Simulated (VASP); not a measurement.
# Ta2O5 (Pmmm) in VASP: further runs

Runs on Ta2O5. Level: r2SCAN. Tasks: single point.

Everything below comes from runs of VASP 6.6.1. Logs are shortened: lines on timing, memory, paths and dates and some standing lists are left out, and cuts for length are marked.

### Step 1. The cell of the first run

It takes space group Pmmm (No. 47, orthorhombic). Conventional cell: a = 3.849 Å, b = 4.050 Å, c = 6.133 Å, α = 90.00°, β = 90.00°, γ = 90.00°. Ta (site symmetry mmm) has 6 O at 2.03 to 2.22 Å within 2.7 Å. Within 2.6 Å of Ta (site symmetry mmm) lie 6 O at 1.92 to 2.03 Å. Within 2.7 Å of O (site symmetry mmm) lie 2 Ta at 2.03 Å. Within 2.6 Å of O (site symmetry mm2) lie 3 Ta at 1.96 to 2.22 Å and 1 O at 2.20 Å. O (site symmetry mmm) has 2 Ta at 2.03 Å and 8 O at 2.79 to 2.82 Å within 2.9 Å. O (site symmetry mmm) has 2 Ta at 1.92 Å within 2.6 Å.

### Step 2. Single point, r2SCAN (strain +0.050 along x and y, -0.050 along z)

The input, POSCAR:

```
Ta2O5
1.0
    3.8489355157      0.0000000000      0.0000000000
    0.0000000000      4.0502140120      0.0000000000
    0.0000000000      0.0000000000      6.1333783442
Ta O
2 5
Direct
    0.5000000000      0.0000000000      0.5000000000
    0.0000000000      0.0000000000      0.0000000000
    0.5000000000      0.5000000000      0.5000000000
    0.0000000000      0.0000000000      0.6796671575
    0.0000000000      0.5000000000      0.0000000000
    0.5000000000      0.0000000000      0.0000000000
    0.0000000000      0.0000000000      0.3203328425
```

The input, INCAR.step1:

```
ALGO = Normal
EDIFF = 1E-4
ENCUT = 520
GGA = PE
ISMEAR = 0
LASPH = T
LCHARG = F
LREAL = F
LWAVE = T
NBANDS = 35
NELM = 60
PREC = Accurate
SIGMA = 0.05
```

The input, INCAR.step2:

```
ALGO = Normal
EDIFF = 1E-7
ENCUT = 520
ISIF = 2
ISMEAR = 0
ISTART = 1
LASPH = T
LCHARG = F
LMIXTAU = T
LREAL = F
LWAVE = F
METAGGA = R2SCAN
NBANDS = 35
NELM = 60
PREC = Accurate
SIGMA = 0.05
```

The input, KPOINTS:

```
k-points
0
Gamma
  8 8 4
```

Potentials or basis: VASP PAW PBE potentials, release 64 (Ta_pv, O).

The run is started by

```
> cat potpaw_PBE.64/Ta_pv/POTCAR potpaw_PBE.64/O/POTCAR > POTCAR
> cp INCAR.step1 INCAR
> mpirun -np 1 vasp_std > vasp.out
> cp INCAR.step2 INCAR
> mpirun -np 1 vasp_std > vasp.out
```

OUTCAR:

```text
EDIFF = 1E-7
   ENCUT = 520
   ISIF = 2
   ISMEAR = 0
   ISTART = 1
   LASPH = T
   LREAL = F
   METAGGA = R2SCAN
   NELM = 60
   PREC = Accurate

 ion  position               nearest neighbor table
   1  0.500  0.000  0.500-   3 2.03   3 2.03   7 2.22   4 2.22   4 2.22   7 2.22
   2  0.000  0.000  0.000-   6 1.92   6 1.92   7 1.96   4 1.96   5 2.03   5 2.03
   3  0.500  0.500  0.500-   1 2.03   1 2.03
   4  0.000  0.000  0.680-   2 1.96   1 2.22   1 2.22
   5  0.000  0.500  0.000-   2 2.03   2 2.03
   6  0.500  0.000  0.000-   2 1.92   2 1.92
   7  0.000  0.000  0.320-   2 1.96   1 2.22   1 2.22

  LATTYP: Found a simple orthorhombic cell.
 ALAT       =     3.8489355157
 B/A-ratio  =     1.0522945878
 C/A-ratio  =     1.5935258773

  Lattice vectors:

 A1 = (   3.8489355157,   0.0000000000,   0.0000000000)
 A2 = (   0.0000000000,   4.0502140120,   0.0000000000)
 A3 = (   0.0000000000,   0.0000000000,   6.1333783442)

Analysis of symmetry for initial positions (statically):
=====================================================================
 Subroutine PRICEL returns:
 Original cell was already a primitive cell.

 Routine SETGRP: Setting up the symmetry group for a
 simple orthorhombic supercell.

 Subroutine GETGRP returns: Found  8 space group operations
 (whereof  8 operations were pure point group operations)
 out of a pool of  8 trial point group operations.

The static configuration has the point symmetry D_2h.

Analysis of symmetry for dynamics (positions and initial velocities):
=====================================================================
 Subroutine PRICEL returns:
 Original cell was already a primitive cell.

 Routine SETGRP: Setting up the symmetry group for a
 simple orthorhombic supercell.

 Subroutine GETGRP returns: Found  8 space group operations
 (whereof  8 operations were pure point group operations)
 out of a pool of  8 trial point group operations.

The dynamic configuration has the point symmetry D_2h.

 Subroutine INISYM returns: Found  8 space group operations
 (whereof  8 operations are pure point group operations),
 and found     1 'primitive' translations

----------------------------------------------------------------------------------------

                                     Primitive cell

  volume of cell :      95.6133

  direct lattice vectors                    reciprocal lattice vectors
     3.848935516  0.000000000  0.000000000     0.259812095  0.000000000  0.000000000
     0.000000000  4.050214012  0.000000000     0.000000000  0.246900533  0.000000000
     0.000000000  0.000000000  6.133378344     0.000000000  0.000000000  0.163042282

  length of vectors
     3.848935516  4.050214012  6.133378344     0.259812095  0.246900533  0.163042282

  position of ions in fractional coordinates (direct lattice)
     0.500000000  0.000000000  0.500000000
     0.000000000  0.000000000  0.000000000
     0.500000000  0.500000000  0.500000000
     0.000000000  0.000000000  0.679667157
     0.000000000  0.500000000  0.000000000
     0.500000000  0.000000000  0.000000000
     0.000000000  0.000000000  0.320332843

  ion indices of the primitive-cell ions
   primitive index   ion index
                 1           1
                 2           2
                 3           3
                 4           4
                 5           5
                 6           6
                 7           7

----------------------------------------------------------------------------------------

 KPOINTS: k-points

Automatic generation of k-mesh.
 Grid dimensions read from file:
 generate k-points for:    8    8    4

 Generating k-lattice:

  Cartesian coordinates                     Fractional coordinates (reciprocal lattice)
     0.032476512  0.000000000  0.000000000     0.125000000  0.000000000  0.000000000
     0.000000000  0.030862567  0.000000000     0.000000000  0.125000000  0.000000000
     0.000000000  0.000000000  0.040760570     0.000000000  0.000000000  0.250000000

  Length of vectors
     0.032476512  0.030862567  0.040760570

  Shift w.r.t. Gamma in fractional coordinates (k-lattice)
     0.000000000  0.000000000  0.000000000

 Subroutine IBZKPT returns following result:
 ===========================================

 Found     75 irreducible k-points:

 Following reciprocal coordinates:
            Coordinates               Weight
  0.000000  0.000000  0.000000      1.000000
  0.125000  0.000000  0.000000      2.000000
  0.250000  0.000000  0.000000      2.000000
  0.375000  0.000000  0.000000      2.000000
  0.500000  0.000000  0.000000      1.000000
  0.000000  0.125000  0.000000      2.000000
[... 16 lines left out ...]
  0.250000  0.500000  0.000000      2.000000
  0.375000  0.500000  0.000000      2.000000
 [... further k-points ...]
   k-points           NKPTS =     75   k-points in BZ     NKDIM =     75   number of bands    NBANDS=     35
   number of dos      NEDOS =    301   number of ions     NIONS =      7
   total plane-waves  NPLWV =  43200
   dimension x,y,z NGX =    30 NGY =   30 NGZ =   48
   dimension x,y,z NGXF=    60 NGYF=   60 NGZF=   96
   ions per type =               2   5
   NGX,Y,Z   is equivalent  to a cutoff of  12.96, 12.31, 13.01 a.u.
   NGXF,Y,Z  is equivalent  to a cutoff of  25.92, 24.63, 26.02 a.u.
 SYSTEM =  unknown system
   PREC   = accura    normal or accurate (medium, high low for compatibility)
   ISTART =      1    job   : 0-new  1-cont  2-samecut
   ICHARG =      0    charge: 1-file 2-atom 10-const
   ISPIN  =      1    spin polarized calculation?
   LNONCOLLINEAR =      F non collinear calculations
   LSORBIT =      F    spin-orbit coupling
   LASPH  =      T    aspherical Exc in radial PAW
   ENCUT  =  520.0 eV  38.22 Ry    6.18 a.u.   7.16  7.53 11.40*2*pi/ulx,y,z
   NELM   =     60;   NELMIN=  2; NELMDL=  0     # of ELM steps
   EDIFF  = 0.1E-06   stopping-criterion for ELM
   LREAL  =      F    real-space projection
   EDIFFG = 0.1E-05   stopping-criterion for IOM
   NSW    =      0    number of steps for IOM
   IBRION =     -1    ionic relax: 0-MD 1-quasi-New 2-CG
   NFREE  =      0    steps in history (QN), initial steepest desc. (CG)
   ISIF   =      2    stress and relaxation
   ISYM   =      2    0-nonsym 1-usesym 2-fastsym
   POTIM  = 0.5000    time-step for ionic-motion
   TEBEG  =    0.0;   TEEND  =   0.0 temperature during run
   PSTRESS=    0.0 pullay stress
   NELECT =      52.0000    total number of electrons
   NUPDOWN=      -1.0000    fix difference up-down
   EMIN   =  10.00;   EMAX   =-10.00  energy-range for DOS
   EFERMI =   0.00;   METHOD = LEGACY
   ISMEAR =     0;   SIGMA  =   0.05  broadening in eV -4-tet -1-fermi 0-gaus
   EFERMI_NEDOS =   21; number of points for ismear=-14 and -15
   IALGO  =     38    algorithm
   IMIX   =      4    mixing-type and parameters
     AMIX     =   0.40;   BMIX     =  1.00
     AMIX_MAG =   1.60;   BMIX_MAG =  1.00
  volume/ion in A,a.u.               =      13.66        92.18
  Fermi-wavevector in a.u.,A,eV,Ry     =   1.336298  2.525236 24.295801  1.785691
  Thomas-Fermi vector in A             =   2.464935
   LORBIT       =      0    0 simple, 1 ext, 2 COOP (PROOUT), +10 PAW based schemes
   METAGGA = R2SCAN    functional components
   LHFCALC =     F    Hartree Fock is set to
   AEXX    =    0.0000 exact exchange contribution
   IVDW    =     0    specifies the selected vdW correction
   LEPSILON=     F    determine dielectric tensor
   LRPA    =     F    only Hartree local field effects (RPA)
 non-spin polarized calculation
 Gauss-broadening in eV      SIGMA  =   0.05
  energy-cutoff  :      520.00
  volume of cell :       95.61
 maximum number of plane-waves:      2596
 NGX is ok and might be reduce to    30
   NGX = 15   NGY = 15   NGZ = 23

 number of electron      52.0000012 magnetization

 Free energy of the ion-electron system (eV)
  ---------------------------------------------------
  ext. energy  EPLUGINS =         0.00000000
  ---------------------------------------------------
  free energy    TOTEN  =      -145.32175706 eV

  energy without entropy =     -145.32174712  energy(sigma->0) =     -145.32175209

 E-fermi :   1.8639     XC(G=0): -10.9041

 val. band max:        1.7588141093   @ k =   0.5000   0.5000   0.0000
 cond. band min:       1.9532607033   @ k =   0.5000   0.0000   0.0000
 fundamental gap:      0.1944465940
 Fermi energy:         1.8638539864

 k-point     1 :       0.0000    0.0000    0.0000
  band No.  band energies     occupation
      1     -36.8027      2.00000
      2     -36.3852      2.00000
      3     -36.3381      2.00000
      4     -34.1975      2.00000
      5     -34.1277      2.00000
      6     -33.7759      2.00000
[... 27 lines left out ...]
     34       7.4166      0.00000
     35       7.8180      0.00000

 k-point     2 :       0.1250    0.0000    0.0000
  band No.  band energies     occupation
      1     -36.8009      2.00000
      2     -36.3848      2.00000
      3     -36.3484      2.00000
      4     -34.1970      2.00000
      5     -34.1522      2.00000
      6     -33.7750      2.00000
[... 27 lines left out ...]
     34       7.3655      0.00000
     35       7.6444      0.00000

 k-point     3 :       0.2500    0.0000    0.0000
  band No.  band energies     occupation
      1     -36.7966      2.00000
      2     -36.3839      2.00000
      3     -36.3732      2.00000
      4     -34.2105      2.00000
      5     -34.1960      2.00000
      6     -33.7730      2.00000
[... 27 lines left out ...]
     34       6.7127      0.00000
     35       8.3309      0.00000
[... 723 lines left out ...]
 k-point    23 :       0.2500    0.5000    0.0000
  band No.  band energies     occupation
      1     -36.7943      2.00000
      2     -36.4509      2.00000
      3     -36.3709      2.00000
      4     -34.2079      2.00000
      5     -34.1934      2.00000
      6     -33.8472      2.00000
[... 27 lines left out ...]
     34       8.1486      0.00000
     35       9.5108      0.00000

 k-point    24 :       0.3750    0.5000    0.0000
  band No.  band energies     occupation
      1     -36.7900      2.00000
      2     -36.4499      2.00000
      3     -36.3955      2.00000
      4     -34.2650      2.00000
      5     -34.1923      2.00000
      6     -33.8450      2.00000
[... 27 lines left out ...]
     34       8.9203      0.00000
     35       9.5213      0.00000

 [... further k-points ...]

------------------------ aborting loop because EDIFF is reached ----------------------------------------

  FORCE on cell =-STRESS in cart. coord.  units (eV):
  Direction    XX          YY          ZZ          XY          YZ          ZX
  --------------------------------------------------------------------------------------
  -------------------------------------------------------------------------------------
  Total      -13.1371170    -18.9527022      5.9578873     -0.0000000      0.0000000      0.0000000
  in kB     -220.1366173   -317.5874690     99.8353865     -0.0000000      0.0000000      0.0000000
  external PRESSURE =    -145.9628999 kB  Pullay stress =       0.0000000 kB

 VOLUME and BASIS-vectors are now :
 -----------------------------------------------------------------------------
  energy-cutoff  :      520.00
  volume of cell :       95.61
      direct lattice vectors                 reciprocal lattice vectors
     3.848935516  0.000000000  0.000000000     0.259812095  0.000000000  0.000000000
     0.000000000  4.050214012  0.000000000     0.000000000  0.246900533  0.000000000
     0.000000000  0.000000000  6.133378344     0.000000000  0.000000000  0.163042282

 POSITION                                       TOTAL-FORCE (eV/Angst)
 -----------------------------------------------------------------------------------
      1.92447      0.00000      3.06669         0.000000      0.000000      0.000000
      0.00000      0.00000      0.00000         0.000000      0.000000      0.000000
      1.92447      2.02511      3.06669         0.000000      0.000000      0.000000
      0.00000      0.00000      4.16866         0.000000      0.000000     -0.637667
      0.00000      2.02511      0.00000         0.000000      0.000000      0.000000
      1.92447      0.00000      0.00000         0.000000      0.000000      0.000000
      0.00000      0.00000      1.96472        -0.000000      0.000000      0.637667
 -----------------------------------------------------------------------------------
    total drift:                                0.000000     -0.000000      0.000000

  FREE ENERGIE OF THE ION-ELECTRON SYSTEM (eV)
  ---------------------------------------------------
  free  energy   TOTEN  =      -145.3217570619 eV

  energy  without entropy=     -145.3217471169  energy(sigma->0) =     -145.32175209
```

It took 29 min on 1 thread of Intel Xeon 8259CL, shared host; peak memory 0.31 GiB.

Results:

- Free energy: -145.3218 eV
- Pressure: -14.6 GPa
- Largest force: 0.638 eV/Å
- Band gap on the k mesh: 0.19 eV (least direct gap 0.28 eV)

Forces in eV/Å, atoms in the order of the input:
```
Ta   0.000  0.000  0.000
Ta   0.000  0.000  0.000
O    0.000  0.000  0.000
O    0.000  0.000 -0.638
O    0.000  0.000  0.000
O    0.000  0.000  0.000
O    0.000  0.000  0.638
```

Stress tensor (GPa, compression positive):
```
-22.01   0.00   0.00
  0.00 -31.76   0.00
  0.00   0.00   9.98
```

Levels at points of the mesh, in eV from the valence-band top:
```
           k point  band 22  band 23  band 24  band 25  band 26  band 27  band 28  band 29  band 30  band 31
(0.00, 0.00, 0.00)    -2.24    -1.35    -0.97    -0.64    -0.52     0.35     0.77     0.94     2.37     2.55
(0.50, 0.00, 0.00)    -2.11    -2.10    -1.40    -1.23    -0.88     0.19     0.26     2.24     2.57     4.04
(0.00, 0.50, 0.00)    -2.48    -2.41    -2.03    -1.15    -0.57     0.56     2.41     3.19     3.24     5.11
(0.50, 0.50, 0.00)    -2.18    -1.98    -1.80    -0.53     0.00     0.28     2.57     2.86     3.81     5.82
(0.00, 0.00, 0.50)    -2.38    -2.21    -1.00    -0.97    -0.53     0.79     1.20     1.36     2.52     3.25
(0.50, 0.00, 0.50)    -2.54    -2.50    -1.19    -1.11    -0.85     0.29     0.94     1.49     2.34     4.29
(0.00, 0.50, 0.50)    -2.51    -2.50    -2.05    -1.83    -0.99     1.53     3.21     3.24     3.28     5.10
(0.50, 0.50, 0.50)    -3.50    -2.88    -2.47    -0.77     0.00     1.01     2.39     2.89     3.73     5.04
```

Caveat: the cell differs from its parent crystal (strain +0.050 along x and y, -0.050 along z); the stress differs along the axes, from -32 to 10 GPa; the PAW data sets were made with another functional, which shifts forces and pressure a little; spin-orbit coupling is left out, which moves the levels of the heavy elements. A k mesh can miss the band edges.

### Step 3. Single point, r2SCAN (strain +0.000 along x and y, +0.050 along z)

Changes to POSCAR since step 2:

```diff
@@ -2,5 +2,5 @@
 1.0
-    3.8489355157      0.0000000000      0.0000000000
-    0.0000000000      4.0502140120      0.0000000000
-    0.0000000000      0.0000000000      6.1333783442
+    3.6656528721      0.0000000000      0.0000000000
+    0.0000000000      3.8573466781      0.0000000000
+    0.0000000000      0.0000000000      6.7789971172
 Ta O
```

The input, INCAR.step1:

```
ALGO = Normal
EDIFF = 1E-4
ENCUT = 520
GGA = PE
ISMEAR = 0
LASPH = True
LCHARG = False
LREAL = False
LWAVE = True
NBANDS = 35
NELM = 60
PREC = Accurate
SIGMA = 0.05
```

The input, INCAR.step2:

```
ALGO = Normal
EDIFF = 1E-6
ENCUT = 520
ISIF = 2
ISMEAR = 0
ISTART = 1
LASPH = True
LCHARG = True
LELF = True
LMIXTAU = True
LREAL = False
LVHAR = True
LWAVE = False
METAGGA = R2SCAN
NBANDS = 35
NELM = 60
PREC = Accurate
SIGMA = 0.05
```

KPOINTS is that of step 2.

Potentials or basis: VASP PAW PBE potentials, release 64 (Ta_pv, O).

The run is started by

```
> cat potpaw_PBE.64/Ta_pv/POTCAR potpaw_PBE.64/O/POTCAR > POTCAR
> cp INCAR.step1 INCAR
> mpirun -np 1 vasp_std > vasp.out
> cp INCAR.step2 INCAR
> mpirun -np 1 vasp_std > vasp.out
```

It took 24 min on 1 thread of Intel Xeon 8259CL, shared host; peak memory 0.31 GiB.

It converged, with:

- Free energy: -146.0920 eV
- Pressure: -5.3 GPa
- Largest force: 0.115 eV/Å
- Band gap on the k mesh: 0.75 eV (least direct gap 1.13 eV)

Forces on the atoms (eV/Å):
```
Ta   0.000  0.000  0.000
Ta   0.000  0.000  0.000
O    0.000  0.000  0.000
O    0.000  0.000  0.115
O    0.000  0.000  0.000
O    0.000  0.000  0.000
O    0.000  0.000 -0.115
```

Stress tensor (GPa, compression positive):
```
 -3.75   0.00   0.00
  0.00   0.05   0.00
  0.00   0.00 -12.32
```

Levels at points of the mesh, in eV from the valence-band top:
```csv
k point,band 24,band 25,band 26,band 27,band 28,band 29
"(0.00, 0.00, 0.00)",-1.15,-0.98,-0.78,0.87,1.36,1.64
"(0.50, 0.00, 0.00)",-1.73,-1.44,-1.37,0.75,1.04,2.63
"(0.00, 0.50, 0.00)",-1.72,-1.59,-0.94,1.13,2.50,4.38
"(0.50, 0.50, 0.00)",-1.49,-1.18,0.00,1.13,3.77,4.00
"(0.00, 0.00, 0.50)",-1.45,-1.00,-0.78,1.30,1.36,1.87
"(0.50, 0.00, 0.50)",-1.68,-1.39,-1.26,0.77,1.23,1.93
"(0.00, 0.50, 0.50)",-1.77,-1.66,-1.53,1.52,3.00,4.38
"(0.50, 0.50, 0.50)",-2.20,-0.96,0.00,1.32,3.48,4.02
```

Caveat: the cell differs from its parent crystal (strain +0.000 along x and y, +0.050 along z); the stress differs along the axes, from -12 to 0 GPa; the PAW data sets were made with another functional, which shifts forces and pressure a little; spin-orbit coupling is left out, which moves the levels of the heavy elements.

[end of part 1 of 2]
